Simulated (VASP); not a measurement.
# V3Si (Pm-3n) in VASP: notebook, part 2 of 2

VASP 6.6.1. Earlier steps stand in the parts before.

## Step 3: Single point, PBE, collinear spin, ferromagnetic start

File INCAR:

```
SYSTEM = V3Si
PREC = Accurate
ENCUT = 500
EDIFF = 1E-6
ISMEAR = -1
SIGMA = 0.05
LREAL = .False.
LASPH = .True.
NELM = 200
ALGO = Normal
ISIF = 2
LWAVE = .False.
LCHARG = .False.
ISPIN = 2
MAGMOM = 2 2 2 2 2 2 0 0
LORBIT = 11
LMAXMIX = 4
GGA = PE
NBANDS = 57
GGA_COMPAT = .False.
```

File KPOINTS:

```
regular mesh
0
Gamma
  7 7 7
  0 0 0
```

File POSCAR:

```
V3Si
1.0
    4.7320000000      0.0000000000      0.0000000000
    0.0000000000      4.7320000000      0.0000000000
    0.0000000000      0.0000000000      4.7320000000
V Si
6 2
Direct
    0.2500000000      0.0000000000      0.5000000000
    0.5000000000      0.7500000000      0.0000000000
    0.7500000000      0.0000000000      0.5000000000
    0.5000000000      0.2500000000      0.0000000000
    0.0000000000      0.5000000000      0.7500000000
    0.0000000000      0.5000000000      0.2500000000
    0.0000000000      0.0000000000      0.0000000000
    0.5000000000      0.5000000000      0.5000000000
```

Potentials or basis: VASP PAW PBE potentials, release 64 (V_sv, Si).

Started as:

```bash
$ cat potpaw_PBE.64/V_sv/POTCAR potpaw_PBE.64/Si/POTCAR > POTCAR
$ mpirun -np 1 vasp_std > vasp.out
```

OUTCAR:

```text
SYSTEM = V3Si
   PREC = Accurate
   ENCUT = 500
   EDIFF = 1E-6
   ISMEAR = -1
   LREAL = .False.
   LASPH = .True.
   NELM = 200
   ISIF = 2
   ISPIN = 2
   LORBIT = 11
   GGA = PE

 ion  position               nearest neighbor table
   1  0.250  0.000  0.500-   3 2.37   3 2.37   8 2.65   7 2.65   8 2.65   7 2.65   4 2.90   2 2.90
                             4 2.90   5 2.90   5 2.90   6 2.90   6 2.90   2 2.90
   2  0.500  0.750  0.000-   4 2.37   4 2.37   8 2.65   8 2.65   7 2.65   7 2.65   1 2.90   1 2.90
                             3 2.90   5 2.90   6 2.90   5 2.90   6 2.90   3 2.90
   3  0.750  0.000  0.500-   1 2.37   1 2.37   8 2.65   7 2.65   8 2.65   7 2.65   4 2.90   2 2.90
                             4 2.90   5 2.90   5 2.90   6 2.90   6 2.90   2 2.90
   4  0.500  0.250  0.000-   2 2.37   2 2.37   8 2.65   8 2.65   7 2.65   7 2.65   3 2.90   1 2.90
                             3 2.90   5 2.90   6 2.90   5 2.90   6 2.90   1 2.90
   5  0.000  0.500  0.750-   6 2.37   6 2.37   8 2.65   7 2.65   7 2.65   8 2.65   3 2.90   4 2.90
                             1 2.90   3 2.90   1 2.90   2 2.90   4 2.90   2 2.90
   6  0.000  0.500  0.250-   5 2.37   5 2.37   8 2.65   7 2.65   7 2.65   8 2.65   3 2.90   4 2.90
                             1 2.90   3 2.90   1 2.90   2 2.90   4 2.90   2 2.90
   7  0.000  0.000  0.000-   1 2.65   2 2.65   3 2.65   4 2.65   5 2.65   6 2.65   1 2.65   3 2.65
                             5 2.65   6 2.65   2 2.65   4 2.65
   8  0.500  0.500  0.500-   1 2.65   2 2.65   3 2.65   4 2.65   5 2.65   6 2.65   2 2.65   4 2.65
                             1 2.65   3 2.65   5 2.65   6 2.65

  LATTYP: Found a simple cubic cell.
 ALAT       =     4.7320000000

  Lattice vectors:

 A1 = (   4.7320000000,   0.0000000000,   0.0000000000)
 A2 = (   0.0000000000,   4.7320000000,   0.0000000000)
 A3 = (   0.0000000000,   0.0000000000,   4.7320000000)

Analysis of symmetry for initial positions (statically):
=====================================================================
 Subroutine PRICEL returns:
 Original cell was already a primitive cell.

 Routine SETGRP: Setting up the symmetry group for a
 simple cubic supercell.

 Subroutine GETGRP returns: Found 48 space group operations
 (whereof 24 operations were pure point group operations)
 out of a pool of 48 trial point group operations.

The static configuration has the point symmetry T_h .
 The point group associated with its full space group is O_h .

Analysis of symmetry for dynamics (positions and initial velocities):
=====================================================================
 Subroutine PRICEL returns:
 Original cell was already a primitive cell.

 Routine SETGRP: Setting up the symmetry group for a
 simple cubic supercell.

 Subroutine GETGRP returns: Found 48 space group operations
 (whereof 24 operations were pure point group operations)
 out of a pool of 48 trial point group operations.

The dynamic configuration has the point symmetry T_h .
 The point group associated with its full space group is O_h .

Analysis of structural, dynamic, and magnetic symmetry:
=====================================================================
 Subroutine PRICEL returns:
 Original cell was already a primitive cell.

 Routine SETGRP: Setting up the symmetry group for a
 simple cubic supercell.

 Subroutine GETGRP returns: Found 48 space group operations
 (whereof 24 operations were pure point group operations)
 out of a pool of 48 trial point group operations.

The overall configuration has the point symmetry T_h .
 The point group associated with its full space group is O_h .

 Subroutine INISYM returns: Found 48 space group operations
 (whereof 24 operations are pure point group operations),
[... 123 lines left out ...]
     AMIX_MAG =   1.60;   BMIX_MAG =  1.00
  volume/ion in A,a.u.               =      13.24        89.38
  Fermi-wavevector in a.u.,A,eV,Ry     =   1.527084  2.885770 31.728587  2.331985
  Thomas-Fermi vector in A             =   2.635029
   LORBIT       =     11    0 simple, 1 ext, 2 COOP (PROOUT), +10 PAW based schemes
   GGA     = PE    functional components
   LHFCALC =     F    Hartree Fock is set to
   AEXX    =    0.0000 exact exchange contribution
   IVDW    =     0    specifies the selected vdW correction
   LEPSILON=     F    determine dielectric tensor
   LRPA    =     F    only Hartree local field effects (RPA)
 spin polarized calculation
  energy-cutoff  :      500.00
  volume of cell :      105.96
 maximum number of plane-waves:      2721
 NGX is ok and might be reduce to    36
   NGX = 17   NGY = 17   NGZ = 17

 number of electron      86.0000000 magnetization      12.0000000

 number of electron      86.0000095 magnetization       0.0025103

 Free energy of the ion-electron system (eV)
  ---------------------------------------------------
  ext. energy  EPLUGINS =         0.00000000
  ---------------------------------------------------
  free energy    TOTEN  =       -68.55583798 eV

  energy without entropy =      -68.44135589  energy(sigma->0) =      -68.49859693

 E-fermi :  10.0806     XC(G=0): -12.6208

 val. band max:       10.0775468737   @ k =   0.4286   0.4286   0.4286
 cond. band min:      10.0877405773   @ k =   0.1429   0.0000   0.0000
 fundamental gap:      0.0101937036
 Fermi energy:        10.0806385068

 spin component 1

 k-point     1 :       0.0000    0.0000    0.0000
  band No.  band energies     occupation
      1     -53.7362      1.00000
      2     -53.6656      1.00000
      3     -53.6656      1.00000
      4     -53.4648      1.00000
      5     -53.4648      1.00000
      6     -53.4648      1.00000
[... 1149 lines left out ...]
     54      12.3010      0.00000
     55      12.3461      0.00000
 Fermi energy:        10.0806385068

 spin component 2

 k-point     1 :       0.0000    0.0000    0.0000
  band No.  band energies     occupation
      1     -53.7359      1.00000
      2     -53.6653      1.00000
      3     -53.6653      1.00000
      4     -53.4645      1.00000
      5     -53.4645      1.00000
      6     -53.4645      1.00000
[... 1149 lines left out ...]
     54      12.3013      0.00000
     55      12.3463      0.00000
 [bands above 55 left out]

------------------------ aborting loop because EDIFF is reached ----------------------------------------

  FORCE on cell =-STRESS in cart. coord.  units (eV):
  Direction    XX          YY          ZZ          XY          YZ          ZX
  --------------------------------------------------------------------------------------
  -------------------------------------------------------------------------------------
  Total       -2.3041174     -2.3041174     -2.3041174     -0.0000000      0.0000000     -0.0000000
  in kB      -34.8402276    -34.8402276    -34.8402276     -0.0000000      0.0000000     -0.0000000
  external PRESSURE =     -34.8402276 kB  Pullay stress =       0.0000000 kB

 VOLUME and BASIS-vectors are now :
 -----------------------------------------------------------------------------
  energy-cutoff  :      500.00
  volume of cell :      105.96
      direct lattice vectors                 reciprocal lattice vectors
     4.732000000  0.000000000  0.000000000     0.211327134  0.000000000  0.000000000
     0.000000000  4.732000000  0.000000000     0.000000000  0.211327134  0.000000000
     0.000000000  0.000000000  4.732000000     0.000000000  0.000000000  0.211327134

 POSITION                                       TOTAL-FORCE (eV/Angst)
 -----------------------------------------------------------------------------------
      1.18300      0.00000      2.36600        -0.000000      0.000000      0.000000
      2.36600      3.54900      0.00000         0.000000     -0.000000      0.000000
      3.54900      0.00000      2.36600         0.000000     -0.000000     -0.000000
      2.36600      1.18300      0.00000        -0.000000      0.000000     -0.000000
      0.00000      2.36600      3.54900        -0.000000      0.000000     -0.000000
      0.00000      2.36600      1.18300        -0.000000     -0.000000      0.000000
      0.00000      0.00000      0.00000        -0.000000     -0.000000      0.000000
      2.36600      2.36600      2.36600        -0.000000     -0.000000      0.000000
 -----------------------------------------------------------------------------------
    total drift:                                0.000000      0.000000     -0.000000

  FREE ENERGIE OF THE ION-ELECTRON SYSTEM (eV)
  ---------------------------------------------------
  free  energy   TOTEN  =       -68.5558379770 eV

  energy  without entropy=      -68.4413558908  energy(sigma->0) =      -68.49859693

 total charge

# of ion       s       p       d       tot
------------------------------------------
    1        2.295   6.228   3.134  11.656
    2        2.295   6.228   3.134  11.656
    3        2.295   6.228   3.134  11.656
    4        2.295   6.228   3.134  11.656
    5        2.295   6.228   3.134  11.656
    6        2.295   6.228   3.134  11.656
    7        0.724   0.943   0.000   1.668
    8        0.724   0.943   0.000   1.668
--------------------------------------------------
tot         15.218  39.253  18.802  73.273

 magnetization (x)

# of ion       s       p       d       tot
------------------------------------------
    1        0.000   0.000   0.000   0.000
    2        0.000   0.000   0.000   0.000
    3        0.000   0.000   0.000   0.000
    4        0.000   0.000   0.000   0.000
    5        0.000   0.000   0.000   0.000
    6        0.000   0.000   0.000   0.000
    7       -0.000  -0.000   0.000  -0.000
    8       -0.000  -0.000   0.000  -0.000
--------------------------------------------------
tot         -0.000   0.000   0.002   0.002
```

Wall time 5 min (1 thread of Intel Xeon Platinum 8259CL at 2.50GHz (Skylake/Cascade Lake), shared host); peak memory 0.33 GiB.

Results:

```yaml
Free_energy: -68.5558 eV
Pressure: -3.5 GPa
Band_gap_on_the_k_mesh: zero (filled and empty bands overlap)
Net_moment: 0.00 μB per cell
Valence_electrons_inside_the_program's_atomic_spheres: V 11.66; Si 1.67
```

Caveat: the cell stands under tension; the moments typed at the start vanished in this run.
